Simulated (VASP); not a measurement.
# Li8Ga7Br24 (a cell with a defect) in VASP: single point with PBEsol

Aim: the single point of Li8Ga7Br24 (a cell with a defect) with PBEsol.

All numbers are computed with VASP 6.6.1; they aren't measurements. Logs are shortened: lines on timing, memory, paths and dates and some standing lists are left out, and cuts for length are marked.

## (1) The cell of the first run

The cell holds a defect, 39 atoms: a = 12.987 Å, b = 9.956 Å, c = 12.179 Å, α = 71.04°, β = 49.51°, γ = 62.49°.

## (2) Single point, PBEsol

INCAR reads:

```
  ALGO = Normal
  EDIFF = 1E-6
  ENCUT = 520
  GGA = PS
  ISIF = 2
  ISMEAR = -1
  LASPH = T
  LCHARG = F
  LREAL = Auto
  LWAVE = F
  NBANDS = 166
  NELECT = 284.0
  NELM = 100
  PREC = Accurate
  SIGMA = 0.01
```

KPOINTS reads:

```
k-points
0
Gamma
  1 1 1
```

POSCAR reads:

```
Li8Ga7Br24
1.0
   -0.4790707600     10.2863337600      7.9129597200
    6.0407723800      0.0000000000      7.9142655000
    6.5198431400     10.2863337600      0.0013057800
Li Ga Br
8 7 24
Direct
   -0.0424825176      0.4918951014      0.5310352563
    0.4949347099      0.0113415041      0.0032739703
    0.0170306579     -0.0076914821      0.4993576562
    0.5228780017      0.4881631729     -0.0109577227
    0.2708411116      0.2876472379      0.6958967110
    0.7362968599      0.7436616186      0.2622731848
    0.2477957767      0.7429666428      0.7404765161
    0.7332743962      0.2333928599      0.2697132462
    0.5626510259      0.6675673541      0.1579574622
    0.8746601248      0.0746869923      0.8759523953
    0.4264418621      0.3209355384      0.8207557180
    0.9387279572      0.8134836825      0.3083351929
    0.1254270375      0.9143717361      0.1119150342
    0.6213351436      0.3980979195      0.6072620698
    0.0745140706      0.1596250735      0.6801674190
    0.3821722379      0.3095760329      0.0498106500
    0.9244613609      0.7713869328      0.5234630315
    0.1183855217      0.2181181921      0.4480125180
    0.6372170012      0.7132023940      0.9189325698
    0.1961859159      0.4788071750      0.8682711716
    0.6998028064      0.9646404495      0.3768487867
    0.3262344650      0.7436554562      0.9200355315
    0.8409961456      0.2370864816      0.4158401010
    0.4894436435      0.3491340242      0.4959380662
    0.9366590128      0.8431765247      0.9990036866
    0.2139134609      0.9800567675      0.2028566514
    0.7189109112      0.4506780375      0.7093937372
    0.0277907210      0.1487964009      0.0222031472
    0.5428679893      0.6565052317      0.5317715666
    0.3834782756      0.5690582044      0.2676794244
    0.7585428676      0.0387517734      0.7996591478
    0.3046199262      0.0341748644      0.6353361049
    0.7678391540      0.5140484803      0.1526454966
    0.4492472159      0.0729309594      0.8111267060
    0.9575622076      0.5698065429      0.2882083326
    0.0335934491      0.4174130308      0.7116006899
    0.5038339092      0.9000205887      0.2321127238
    0.1493594524      0.8251222306      0.6025361191
    0.6767063997      0.2479340746      0.0717705865
```

Potentials or basis: VASP PAW PBE potentials, release 64 (Li_sv, Ga_d, Br).

Launch:

```console
$ cat potpaw_PBE.64/Li_sv/POTCAR potpaw_PBE.64/Ga_d/POTCAR potpaw_PBE.64/Br/POTCAR > POTCAR
$ mpirun -np 1 vasp_gam > vasp.out
```

OUTCAR:

```text
EDIFF = 1E-6
   ENCUT = 520
   GGA = PS
   ISIF = 2
   ISMEAR = -1
   LASPH = T
   LREAL = Auto
   NELECT = 284.0
   NELM = 100
   PREC = Accurate

 ion  position               nearest neighbor table
   1  0.958  0.492  0.531-  27 2.52  18 2.57  17 2.59
   2  0.495  0.011  0.003-  34 2.60  16 2.70
   3  0.017  0.992  0.499-  38 2.47
   4  0.523  0.488  0.989-  27 2.63
   5  0.271  0.288  0.696-  24 2.45  32 2.62  36 2.63  20 2.69
   6  0.736  0.744  0.262-  21 2.68
   7  0.248  0.743  0.740-  38 2.46
   8  0.733  0.233  0.270-  24 2.51  21 2.67
   9  0.563  0.668  0.158-  30 2.32  19 2.35  33 2.35  37 2.36
  10  0.875  0.075  0.876-  31 2.41  25 2.41  15 2.41  39 2.43
  11  0.426  0.321  0.821-  34 2.38  14 2.39  20 2.40  16 2.43
  12  0.939  0.813  0.308-  21 2.39  35 2.40  13 2.40  17 2.41
  13  0.125  0.914  0.112-  28 2.38  22 2.39  12 2.40  26 2.41
  14  0.621  0.398  0.607-  11 2.39  23 2.39  29 2.40  27 2.55
  15  0.075  0.160  0.680-  32 2.38  18 2.41  10 2.41  36 2.48
  16  0.382  0.310  0.050-  11 2.43   2 2.70
  17  0.924  0.771  0.523-  12 2.41   1 2.59
  18  0.118  0.218  0.448-  15 2.41   1 2.57
  19  0.637  0.713  0.919-   9 2.35
  20  0.196  0.479  0.868-  11 2.40   5 2.69
  21  0.700  0.965  0.377-  12 2.39   8 2.67   6 2.68
  22  0.326  0.744  0.920-  13 2.39
  23  0.841  0.237  0.416-  14 2.39
  24  0.489  0.349  0.496-   5 2.45   8 2.51
  25  0.937  0.843  0.999-  10 2.41
  26  0.214  0.980  0.203-  13 2.41
  27  0.719  0.451  0.709-   1 2.52  14 2.55   4 2.63
  28  0.028  0.149  0.022-  13 2.38
  29  0.543  0.657  0.532-  14 2.40
  30  0.383  0.569  0.268-   9 2.32
  31  0.759  0.039  0.800-  10 2.41
  32  0.305  0.034  0.635-  15 2.38   5 2.62
  33  0.768  0.514  0.153-   9 2.35
  34  0.449  0.073  0.811-  11 2.38   2 2.60
  35  0.958  0.570  0.288-  12 2.40
  36  0.034  0.417  0.712-  15 2.48   5 2.63
  37  0.504  0.900  0.232-   9 2.36
  38  0.149  0.825  0.603-   7 2.46   3 2.47
  39  0.677  0.248  0.072-  10 2.43

  LATTYP: Found a base centered monoclinic cell.
 ALAT       =    13.0396865415
 B/A-ratio  =     1.5776964772
 C/A-ratio  =     0.7635329767
 COS(beta)  =    -0.6068920563

  Lattice vectors:

 A1 = (  -6.5198431400,  10.2863337600,  -0.0013057800)
 A2 = (  -6.5198431400, -10.2863337600,  -0.0013057800)
 A3 = (   6.0407723800,   0.0000000000,   7.9142655000)

Analysis of symmetry for initial positions (statically):
=====================================================================
 Subroutine PRICEL returns:
 Original cell was already a primitive cell.

 Routine SETGRP: Setting up the symmetry group for a
 base centered monoclinic supercell.

 Subroutine GETGRP returns: Found  1 space group operations
 (whereof  1 operations were pure point group operations)
 out of a pool of  4 trial point group operations.

The static configuration has the point symmetry C_1 .

Analysis of symmetry for dynamics (positions and initial velocities):
=====================================================================
 Subroutine PRICEL returns:
 Original cell was already a primitive cell.

 Routine SETGRP: Setting up the symmetry group for a
 base centered monoclinic supercell.

 Subroutine GETGRP returns: Found  1 space group operations
 (whereof  1 operations were pure point group operations)
 out of a pool of  4 trial point group operations.

The dynamic configuration has the point symmetry C_1 .

 Subroutine INISYM returns: Found  1 space group operations
 (whereof  1 operations are pure point group operations),
 and found     1 'primitive' translations

----------------------------------------------------------------------------------------

                                     Primitive cell

  volume of cell :    1061.3826

  direct lattice vectors                    reciprocal lattice vectors
    -0.479070760 10.286333760  7.912959720    -0.076700687  0.048608184  0.058543827
     6.040772380  0.000000000  7.914265500     0.076675377 -0.048608184  0.067829605
     6.519843140 10.286333760  0.001305780     0.076700687  0.048608184 -0.058543827

  length of vectors
    12.986650936  9.956230680 12.178547471     0.108042263  0.113325744  0.108042263

  position of ions in fractional coordinates (direct lattice)
     0.957517482  0.491895101  0.531035256
     0.494934710  0.011341504  0.003273970
     0.017030658  0.992308518  0.499357656
     0.522878002  0.488163173  0.989042277
     0.270841112  0.287647238  0.695896711
     0.736296860  0.743661619  0.262273185
[... 31 lines left out ...]
     0.149359452  0.825122231  0.602536119
     0.676706400  0.247934075  0.071770587

  ion indices of the primitive-cell ions
   primitive index   ion index
                 1           1
                 2           2
                 3           3
                 4           4
                 5           5
                 6           6
[... 31 lines left out ...]
                38          38
                39          39

----------------------------------------------------------------------------------------

 KPOINTS: k-points

Automatic generation of k-mesh.
 Grid dimensions read from file:
 generate k-points for:    1    1    1

 Generating k-lattice:

  Cartesian coordinates                     Fractional coordinates (reciprocal lattice)
    -0.076700687  0.048608184  0.058543827     1.000000000  0.000000000 -0.000000000
     0.076675377 -0.048608184  0.067829605     0.000000000  1.000000000 -0.000000000
     0.076700687  0.048608184 -0.058543827     0.000000000  0.000000000  1.000000000

  Length of vectors
     0.108042263  0.113325744  0.108042263

  Shift w.r.t. Gamma in fractional coordinates (k-lattice)
     0.000000000  0.000000000  0.000000000

 Subroutine IBZKPT returns following result:
 ===========================================

 Found      1 irreducible k-points:

 Following reciprocal coordinates:
            Coordinates               Weight
  0.000000  0.000000  0.000000      1.000000
   k-points           NKPTS =      1   k-points in BZ     NKDIM =      1   number of bands    NBANDS=    166
   number of dos      NEDOS =    301   number of ions     NIONS =     39
   total plane-waves  NPLWV = 752640
   dimension x,y,z NGX =    98 NGY =   80 NGZ =   96
   dimension x,y,z NGXF=   196 NGYF=  160 NGZF=  192
   ions per type =               8   7  24
   NGX,Y,Z   is equivalent  to a cutoff of  12.55, 13.36, 13.10 a.u.
   NGXF,Y,Z  is equivalent  to a cutoff of  25.09, 26.72, 26.21 a.u.
 SYSTEM =  unknown system
   PREC   = accura    normal or accurate (medium, high low for compatibility)
   ISTART =      0    job   : 0-new  1-cont  2-samecut
   ICHARG =      2    charge: 1-file 2-atom 10-const
   ISPIN  =      1    spin polarized calculation?
   LNONCOLLINEAR =      F non collinear calculations
   LSORBIT =      F    spin-orbit coupling
   LASPH  =      T    aspherical Exc in radial PAW
   ENCUT  =  520.0 eV  38.22 Ry    6.18 a.u.  24.15 18.51 22.64*2*pi/ulx,y,z
   NELM   =    100;   NELMIN=  2; NELMDL= -5     # of ELM steps
   EDIFF  = 0.1E-05   stopping-criterion for ELM
   LREAL  =      T    real-space projection
   EDIFFG = 0.1E-04   stopping-criterion for IOM
   NSW    =      0    number of steps for IOM
   IBRION =     -1    ionic relax: 0-MD 1-quasi-New 2-CG
   NFREE  =      0    steps in history (QN), initial steepest desc. (CG)
   ISIF   =      2    stress and relaxation
   ISYM   =      2    0-nonsym 1-usesym 2-fastsym
   POTIM  = 0.5000    time-step for ionic-motion
   TEBEG  =    0.0;   TEEND  =   0.0 temperature during run
   PSTRESS=    0.0 pullay stress
   NELECT =     284.0000    total number of electrons
   NUPDOWN=      -1.0000    fix difference up-down
   EMIN   =  10.00;   EMAX   =-10.00  energy-range for DOS
   EFERMI =   0.00;   METHOD = LEGACY
   ISMEAR =    -1;   SIGMA  =   0.01  broadening in eV -4-tet -1-fermi 0-gaus
   EFERMI_NEDOS =   21; number of points for ismear=-14 and -15
   IALGO  =     38    algorithm
   IMIX   =      4    mixing-type and parameters
     AMIX     =   0.40;   BMIX     =  1.00
     AMIX_MAG =   1.60;   BMIX_MAG =  1.00
  volume/ion in A,a.u.               =      27.21       183.66
  Fermi-wavevector in a.u.,A,eV,Ry     =   1.054930  1.993529 15.141613  1.112877
  Thomas-Fermi vector in A             =   2.190109
   LORBIT       =      0    0 simple, 1 ext, 2 COOP (PROOUT), +10 PAW based schemes
   GGA     = PS    functional components
   LHFCALC =     F    Hartree Fock is set to
   AEXX    =    0.0000 exact exchange contribution
   IVDW    =     0    specifies the selected vdW correction
   LEPSILON=     F    determine dielectric tensor
   LRPA    =     F    only Hartree local field effects (RPA)
 non-spin polarized calculation
  energy-cutoff  :      520.00
  volume of cell :     1061.38
 maximum number of plane-waves:     14319
 NGX is ok and might be reduce to    98
   NGX = 49   NGY = 37   NGZ = 45

 number of electron     283.9999986 magnetization

 Free energy of the ion-electron system (eV)
  ---------------------------------------------------
  ext. energy  EPLUGINS =         0.00000000
  ---------------------------------------------------
  free energy    TOTEN  =      -123.94394118 eV

  energy without entropy =     -123.94394118  energy(sigma->0) =     -123.94394118

 E-fermi :   0.6225     XC(G=0):  -8.3060

 val. band max:        0.2883660165   @ k =   0.0000   0.0000   0.0000
 cond. band min:       3.2231546274   @ k =   0.0000   0.0000   0.0000
 fundamental gap:      2.9347886109
 Fermi energy:         0.6224681000

 k-point     1 :       0.0000    0.0000    0.0000
  band No.  band energies     occupation
      1     -44.3330      2.00000
      2     -44.2755      2.00000
      3     -44.1723      2.00000
      4     -44.0288      2.00000
      5     -44.0183      2.00000
      6     -44.0122      2.00000
[... 146 lines left out ...]
    153       5.2071      0.00000
    154       5.3162      0.00000
 [bands above 154 left out]

------------------------ aborting loop because EDIFF is reached ----------------------------------------

  FORCE on cell =-STRESS in cart. coord.  units (eV):
  Direction    XX          YY          ZZ          XY          YZ          ZX
  --------------------------------------------------------------------------------------
  -------------------------------------------------------------------------------------
  Total        7.9704379      7.8297125      7.1048108     -1.2992821     -1.6397937     -0.6640947
  in kB       12.0315281     11.8191005     10.7248474     -1.9612911     -2.4752998     -1.0024637
  external PRESSURE =      11.5251587 kB  Pullay stress =       0.0000000 kB

 VOLUME and BASIS-vectors are now :
 -----------------------------------------------------------------------------
  energy-cutoff  :      520.00
  volume of cell :     1061.38
      direct lattice vectors                 reciprocal lattice vectors
    -0.479070760 10.286333760  7.912959720    -0.076700687  0.048608184  0.058543827
     6.040772380  0.000000000  7.914265500     0.076675377 -0.048608184  0.067829605
     6.519843140 10.286333760  0.001305780     0.076700687  0.048608184 -0.058543827

 POSITION                                       TOTAL-FORCE (eV/Angst)
 -----------------------------------------------------------------------------------
      5.97497     15.31175     11.47048        -0.001966      0.008164      0.008186
     -0.14725      5.12474      4.00616        -0.000902      0.000136      0.001161
      9.24188      5.31174      7.98881         0.002980      0.001620      0.000383
      9.14679     15.55212      8.00226         0.009534     -0.001908      0.001946
      6.14500      9.94419      4.42058         0.003446      0.001019      0.001536
      5.84953     10.27162     11.71217         0.000298     -0.005668     -0.002657
[... 31 lines left out ...]
      8.84126      7.73425      7.71290         0.000349     -0.003843     -0.010452
      1.64146      7.69908      7.31706         0.002034      0.013614     -0.009205
 -----------------------------------------------------------------------------------
    total drift:                                0.006924      0.002884     -0.018112

  FREE ENERGIE OF THE ION-ELECTRON SYSTEM (eV)
  ---------------------------------------------------
  free  energy   TOTEN  =      -123.9439411776 eV

  energy  without entropy=     -123.9439411776  energy(sigma->0) =     -123.94394118
```

Run time: 9.2 min. Hardware: 1 thread of Intel Xeon Platinum 8488C (Sapphire Rapids), shared host; peak memory 1.3 GiB.

Results:

```yaml
Free_energy: -123.9439 eV
Largest_force: 0.029 eV/Å
```

Forces in eV/Å, atoms in the order of the input:
```
Li  -0.002  0.008  0.008
Li  -0.001  0.000  0.001
Li   0.003  0.002  0.000
Li   0.010 -0.002  0.002
Li   0.003  0.001  0.002
Li   0.000 -0.006 -0.003
Li   0.003 -0.009  0.002
Li   0.007 -0.006  0.003
Ga  -0.013  0.004 -0.001
Ga  -0.009  0.007  0.009
Ga   0.002 -0.008  0.020
Ga  -0.015  0.008  0.015
Ga   0.006 -0.012 -0.021
Ga   0.011  0.008 -0.023
Ga   0.025  0.000 -0.016
Br   0.011 -0.001 -0.011
Br  -0.001 -0.002  0.003
Br  -0.022 -0.008  0.001
Br   0.002 -0.001  0.000
Br   0.001 -0.002 -0.006
Br   0.013 -0.005 -0.001
Br  -0.008  0.003  0.005
Br  -0.007  0.006  0.006
Br   0.000 -0.004  0.006
Br  -0.005  0.003  0.003
Br  -0.001  0.006  0.011
Br  -0.003  0.000 -0.005
Br  -0.005  0.003  0.003
Br  -0.004 -0.016  0.015
Br   0.006 -0.010 -0.004
Br  -0.003 -0.002  0.002
Br  -0.006  0.010  0.002
Br   0.002  0.006 -0.001
Br  -0.011  0.000 -0.014
Br   0.001  0.003 -0.003
Br  -0.001  0.003  0.008
Br   0.010  0.001  0.001
Br   0.000 -0.004 -0.010
Br   0.002  0.014 -0.009
```

Caveat: the k points lie up to 0.71 Å⁻¹ apart; the cell carries a net charge on a neutralising background, which shifts energy and pressure; the cell is charged against a uniform background, so pressure and absolute levels hang on convention; the cutoff is under 1.25 times the usual one of these potentials, so pressure, stress and relaxed cells hold a basis-set (Pulay) error; the PAW data sets were made with another functional, which shifts forces and pressure a little.
